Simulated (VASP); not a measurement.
# PbS (Galena) (Fm-3m) in VASP: further runs

The runs below take PbS (Galena) through single point, relaxation of cell and atoms, with r2SCAN+rVV10.

All numbers are computed with VASP 6.6.1; they aren't measurements. Logs are shortened: lines on timing, memory, paths and dates and some standing lists are left out, and cuts for length are marked.

## Step 1: The cell of the first run

The structure is cubic, space group Fm-3m (No. 225). The conventional cell has a = 5.942 Å, b = 5.942 Å, c = 5.942 Å, α = 90.00°, β = 90.00°, γ = 90.00°. Pb (site symmetry m-3m) has 6 S at 2.97 Å within 3.9 Å. S (site symmetry m-3m) has 6 Pb at 2.97 Å within 3.9 Å.

## Step 2: Single point, r2SCAN+rVV10

File POSCAR:

```
PbS
1.0
    0.0000000000      2.9709232238      2.9709232238
    2.9709232238      0.0000000000      2.9709232238
    2.9709232238      2.9709232238      0.0000000000
Pb S
1 1
Direct
    0.0000000000      0.0000000000      0.0000000000
    0.5000000000      0.5000000000      0.5000000000
```

File INCAR.step1:

```
SYSTEM = PbS
PREC     = Accurate       ! precision mode
ENCUT    = 520            ! plane-wave cutoff, eV
ISMEAR   = 0              ! smearing method
SIGMA    = 0.01           ! smearing width, eV
LREAL    = .False.        ! projectors in reciprocal space
LASPH    = .True.         ! aspherical terms in the spheres
NELM     = 80             ! most SCF steps
NBANDS   = 17             ! bands
GGA      = PE             ! functional
ALGO     = Normal         ! electronic algorithm
EDIFF    = 1E-4           ! SCF threshold, eV
LWAVE    = .True.         ! write WAVECAR
LCHARG   = .False.        ! write CHGCAR
```

File INCAR.step2:

```
SYSTEM = PbS
PREC     = Accurate       ! precision mode
ENCUT    = 520            ! plane-wave cutoff, eV
EDIFF    = 1E-6           ! SCF threshold, eV
ISMEAR   = 0              ! smearing method
SIGMA    = 0.01           ! smearing width, eV
LREAL    = .False.        ! projectors in reciprocal space
LASPH    = .True.         ! aspherical terms in the spheres
NELM     = 80             ! most SCF steps
ALGO     = Normal         ! electronic algorithm
ISIF     = 2              ! what is computed and relaxed
LWAVE    = .False.        ! write WAVECAR
LCHARG   = .True.         ! write CHGCAR
METAGGA  = R2SCAN         ! meta-GGA
LMIXTAU  = .True.       
LUSE_VDW = .True.       
IVDW_NL  = 2            
BPARAM   = 11.95        
CPARAM   = 0.0093       
LELF     = .True.         ! ELF
LVHAR    = .True.       
NBANDS   = 17             ! bands
ISTART   = 1
```

File KPOINTS:

```
regular mesh
0
Gamma
  10 10 10
  0 0 0
```

Potentials or basis: VASP PAW PBE potentials, release 64 (Pb_d, S).

The run is started by

```console
cat potpaw_PBE.64/Pb_d/POTCAR potpaw_PBE.64/S/POTCAR > POTCAR
cp INCAR.step1 INCAR
mpirun -np 1 vasp_std > vasp.out
cp INCAR.step2 INCAR
mpirun -np 1 vasp_std > vasp.out
```

OUTCAR:

```text
SYSTEM = PbS
   PREC = Accurate
   ENCUT = 520
   EDIFF = 1E-6
   ISMEAR = 0
   LREAL = .False.
   LASPH = .True.
   NELM = 80
   ISIF = 2
   METAGGA = R2SCAN
   IVDW_NL = 2
   BPARAM = 11.95
   ISTART = 1

 ion  position               nearest neighbor table
   1  0.000  0.000  0.000-   2 2.97   2 2.97   2 2.97   2 2.97   2 2.97   2 2.97
   2  0.500  0.500  0.500-   1 2.97   1 2.97   1 2.97   1 2.97   1 2.97   1 2.97

  LATTYP: Found a face centered cubic cell.
 ALAT       =     5.9418464476

  Lattice vectors:

 A1 = (   0.0000000000,   2.9709232238,   2.9709232238)
 A2 = (   2.9709232238,   0.0000000000,   2.9709232238)
 A3 = (   2.9709232238,   2.9709232238,   0.0000000000)

Analysis of symmetry for initial positions (statically):
=====================================================================
 Subroutine PRICEL returns:
 Original cell was already a primitive cell.

 Routine SETGRP: Setting up the symmetry group for a
 face centered cubic supercell.

 Subroutine GETGRP returns: Found 48 space group operations
 (whereof 48 operations were pure point group operations)
 out of a pool of 48 trial point group operations.

The static configuration has the point symmetry O_h .

Analysis of symmetry for dynamics (positions and initial velocities):
=====================================================================
 Subroutine PRICEL returns:
 Original cell was already a primitive cell.

 Routine SETGRP: Setting up the symmetry group for a
 face centered cubic supercell.

 Subroutine GETGRP returns: Found 48 space group operations
 (whereof 48 operations were pure point group operations)
 out of a pool of 48 trial point group operations.

The dynamic configuration has the point symmetry O_h .

 Subroutine INISYM returns: Found 48 space group operations
 (whereof 48 operations are pure point group operations),
 and found     1 'primitive' translations

----------------------------------------------------------------------------------------

                                     Primitive cell

  volume of cell :      52.4450

  direct lattice vectors                    reciprocal lattice vectors
     0.000000000  2.970923224  2.970923224    -0.168297853  0.168297853  0.168297853
[... 70 lines left out ...]
   total plane-waves  NPLWV =  32768
   dimension x,y,z NGX =    32 NGY =   32 NGZ =   32
   dimension x,y,z NGXF=    64 NGYF=   64 NGZF=   64
   ions per type =               1   1
   NGX,Y,Z   is equivalent  to a cutoff of  12.66, 12.66, 12.66 a.u.
   NGXF,Y,Z  is equivalent  to a cutoff of  25.32, 25.32, 25.32 a.u.
 SYSTEM =  PbS
   PREC   = accura    normal or accurate (medium, high low for compatibility)
   ISTART =      1    job   : 0-new  1-cont  2-samecut
   ICHARG =      0    charge: 1-file 2-atom 10-const
   ISPIN  =      1    spin polarized calculation?
   LNONCOLLINEAR =      F non collinear calculations
   LSORBIT =      F    spin-orbit coupling
   LASPH  =      T    aspherical Exc in radial PAW
   ENCUT  =  520.0 eV  38.22 Ry    6.18 a.u.   7.81  7.81  7.81*2*pi/ulx,y,z
   NELM   =     80;   NELMIN=  2; NELMDL=  0     # of ELM steps
   EDIFF  = 0.1E-05   stopping-criterion for ELM
   LREAL  =      F    real-space projection
[... 7 lines left out ...]
   TEBEG  =    0.0;   TEEND  =   0.0 temperature during run
   PSTRESS=    0.0 pullay stress
   NELECT =      20.0000    total number of electrons
   NUPDOWN=      -1.0000    fix difference up-down
   EMIN   =  10.00;   EMAX   =-10.00  energy-range for DOS
   EFERMI =   0.00;   METHOD = LEGACY
   ISMEAR =     0;   SIGMA  =   0.01  broadening in eV -4-tet -1-fermi 0-gaus
   EFERMI_NEDOS =   21; number of points for ismear=-14 and -15
   IALGO  =     38    algorithm
   IMIX   =      4    mixing-type and parameters
     AMIX     =   0.40;   BMIX     =  1.00
     AMIX_MAG =   1.60;   BMIX_MAG =  1.00
  volume/ion in A,a.u.               =      26.22       176.96
  Fermi-wavevector in a.u.,A,eV,Ry     =   1.187180  2.243446 19.176016  1.409397
  Thomas-Fermi vector in A             =   2.323337
   LORBIT       =      0    0 simple, 1 ext, 2 COOP (PROOUT), +10 PAW based schemes
   METAGGA = R2SCAN    functional components
   LHFCALC =     F    Hartree Fock is set to
   AEXX    =    0.0000 exact exchange contribution
   IVDW_NL    =     2    kernel type
   BPARAM     =11.9500
   IVDW    =     0    specifies the selected vdW correction
   LEPSILON=     F    determine dielectric tensor
   LRPA    =     F    only Hartree local field effects (RPA)
 non-spin polarized calculation
 Gauss-broadening in eV      SIGMA  =   0.01
  energy-cutoff  :      520.00
  volume of cell :       52.45
 maximum number of plane-waves:      1428
   NGX = 15   NGY = 15   NGZ = 15

 number of electron      19.9999999 magnetization

 Free energy of the ion-electron system (eV)
  ---------------------------------------------------
  ext. energy  EPLUGINS =         0.00000000
  ---------------------------------------------------
  free energy    TOTEN  =       -65.10625166 eV

  energy without entropy =      -65.10625166  energy(sigma->0) =      -65.10625166

 E-fermi :   5.7262     XC(G=0): -10.2824

 val. band max:        5.6218417590   @ k =   0.5000   0.0000   0.0000
 cond. band min:       6.2172107423   @ k =   0.5000   0.0000   0.0000
 fundamental gap:      0.5953689833
 Fermi energy:         5.7261551865

 k-point     1 :       0.0000    0.0000    0.0000
  band No.  band energies     occupation
      1     -11.7926      2.00000
      2     -11.7926      2.00000
      3     -11.7926      2.00000
      4     -11.7773      2.00000
      5     -11.7773      2.00000
      6      -8.5556      2.00000
[... 457 lines left out ...]
      4     -11.7476      2.00000
      5     -11.7429      2.00000
      6      -7.2834      2.00000
[... 9 lines left out ...]
     16      17.1683      0.00000
     17      17.7889      0.00000

 [... further k-points ...]
[... 5 lines left out ...]
  --------------------------------------------------------------------------------------
  -------------------------------------------------------------------------------------
  Total        0.0345156      0.0345156      0.0345156     -0.0000000     -0.0000000      0.0000000
  in kB        1.0544396      1.0544396      1.0544396     -0.0000000     -0.0000000      0.0000000
  external PRESSURE =       1.0544396 kB  Pullay stress =       0.0000000 kB

 VOLUME and BASIS-vectors are now :
 -----------------------------------------------------------------------------
  energy-cutoff  :      520.00
  volume of cell :       52.45
      direct lattice vectors                 reciprocal lattice vectors
     0.000000000  2.970923224  2.970923224    -0.168297853  0.168297853  0.168297853
     2.970923224  0.000000000  2.970923224     0.168297853 -0.168297853  0.168297853
     2.970923224  2.970923224  0.000000000     0.168297853  0.168297853 -0.168297853

 POSITION                                       TOTAL-FORCE (eV/Angst)
 -----------------------------------------------------------------------------------
      0.00000      0.00000      0.00000        -0.000000      0.000000      0.000000
      2.97092      2.97092      2.97092         0.000000     -0.000000     -0.000000
 -----------------------------------------------------------------------------------
    total drift:                                0.000000     -0.000000     -0.000000

  FREE ENERGIE OF THE ION-ELECTRON SYSTEM (eV)
  ---------------------------------------------------
  free  energy   TOTEN  =       -65.1062516615 eV

  energy  without entropy=      -65.1062516615  energy(sigma->0) =      -65.10625166
```

OUTCAR.step1:

```text
SYSTEM = PbS
   PREC = Accurate
   ENCUT = 520
   ISMEAR = 0
   LREAL = .False.
   LASPH = .True.
[... 701 lines left out ...]
      0.00000      0.00000      0.00000         0.000000     -0.000000     -0.000000
      2.97092      2.97092      2.97092         0.000000      0.000000      0.000000
 -----------------------------------------------------------------------------------
    total drift:                                0.000000     -0.000000     -0.000000

  FREE ENERGIE OF THE ION-ELECTRON SYSTEM (eV)
  ---------------------------------------------------
  free  energy   TOTEN  =        -8.7591129166 eV

  energy  without entropy=       -8.7591129166  energy(sigma->0) =       -8.75911292
```

Run time: 86 s. Hardware: 1 thread of Intel Xeon 6975P-C (Granite Rapids), shared host; peak memory 0.33 GiB.

What came out:

```
Free energy            : -65.1063 eV
Pressure               : 0.1 GPa
Band gap on the k mesh : 0.60 eV, direct
```

Caveat: the PAW data sets were made with another functional, which shifts forces and pressure a little; spin-orbit coupling is left out, which moves the levels of the heavy elements. A k mesh can miss the band edges.

## Step 3: Relaxation of cell and atoms, r2SCAN+rVV10

This run uses another cell than the first one, of 26.06 Å³/atom, 0.994 times its volume.

File POSCAR:

```
PbS
1.0
    0.0000000000      2.9648500000      2.9648500000
    2.9648500000      0.0000000000      2.9648500000
    2.9648500000      2.9648500000      0.0000000000
Pb S
1 1
Direct
    0.0000000000      0.0000000000      0.0000000000
    0.5000000000      0.5000000000      0.5000000000
```

File INCAR.step1:

```
PREC = Accurate ; ENCUT = 600
ISMEAR = 0 ; SIGMA = 0.01
LREAL = F ; LASPH = T
NELM = 100 ; GGA = PE
ALGO = Normal ; EDIFF = 1E-4
LWAVE = T ; LCHARG = F
```

File INCAR.step2:

```
PREC = Accurate ; ENCUT = 600
EDIFF = 1E-7 ; ISMEAR = 0
SIGMA = 0.01 ; LREAL = F
LASPH = T ; NELM = 100
ALGO = Normal ; ISIF = 3
LWAVE = F ; LCHARG = F
METAGGA = R2SCAN ; LMIXTAU = T
LUSE_VDW = T ; IVDW_NL = 2
BPARAM = 11.95 ; CPARAM = 0.0093
IBRION = 2 ; NSW = 80
EDIFFG = -0.005 ; ISTART = 1
```

File KPOINTS:

```
regular mesh
0
Gamma
  10 10 10
```

Potentials or basis: VASP PAW PBE potentials, release 64 (Pb_d, S).

The run is started by

```console
cat potpaw_PBE.64/Pb_d/POTCAR potpaw_PBE.64/S/POTCAR > POTCAR
cp INCAR.step1 INCAR
mpirun -np 1 vasp_std > vasp.out
cp INCAR.step2 INCAR
mpirun -np 1 vasp_std > vasp.out
```

Wall time 6.3 min (1 thread of Intel Xeon 6975P-C (Granite Rapids), shared host); peak memory 0.4 GiB.

It converged, with:

- Free energy: -65.1067 eV
- Relaxed volume: 26.29 Å³/atom
- Relaxed cell: a = 4.205 Å, b = 4.205 Å, c = 4.205 Å, α = 60.00°, β = 60.00°, γ = 60.00°
- Space group after relaxing (to 0.05 Å): Fm-3m (No. 225)
- Energy gained by relaxing: 0.4 meV/atom
- Ionic steps: 3
- Pressure after relaxing: 0.0 GPa
- Band gap on the k mesh: 0.61 eV, direct

Step by step:
| step | energy change (eV) | largest force (eV/Å) | pressure (GPa) | volume (Å³) |
| --- | --- | --- | --- | --- |
| 1 | 0.0000 | 0.0000 | 0.54 | 52.12 |
| 2 | -0.0006 | 0.0000 | -0.24 | 52.79 |
| 3 | -0.0008 | 0.0000 | 0.01 | 52.58 |

Final structure:
```
Pb S
1.0
     0.00000    2.97342    2.97342
     2.97342    0.00000    2.97342
     2.97342    2.97342    0.00000
Pb S
1 1
Cartesian
  0.0000 0.0000 0.0000
  2.9734 2.9734 2.9734
```

Levels at points of the mesh, in eV from the valence-band top:
```
           k point  band 6  band 7  band 8  band 9  band 10  band 11  band 12  band 13  band 14
(0.00, 0.00, 0.00)  -14.15   -6.11   -2.29   -2.29    -2.29     5.53     5.53     5.53     7.11
(0.50, 0.00, 0.00)  -12.91   -9.07   -1.90   -1.90     0.00     0.61     2.19     2.19     9.07
(0.50, 0.50, 0.00)  -12.46   -7.34   -5.34   -3.57    -3.57     4.11     5.96     6.05     6.05
```

Caveat: the PAW data sets were made with another functional, which shifts forces and pressure a little; spin-orbit coupling is left out, which moves the levels of the heavy elements.
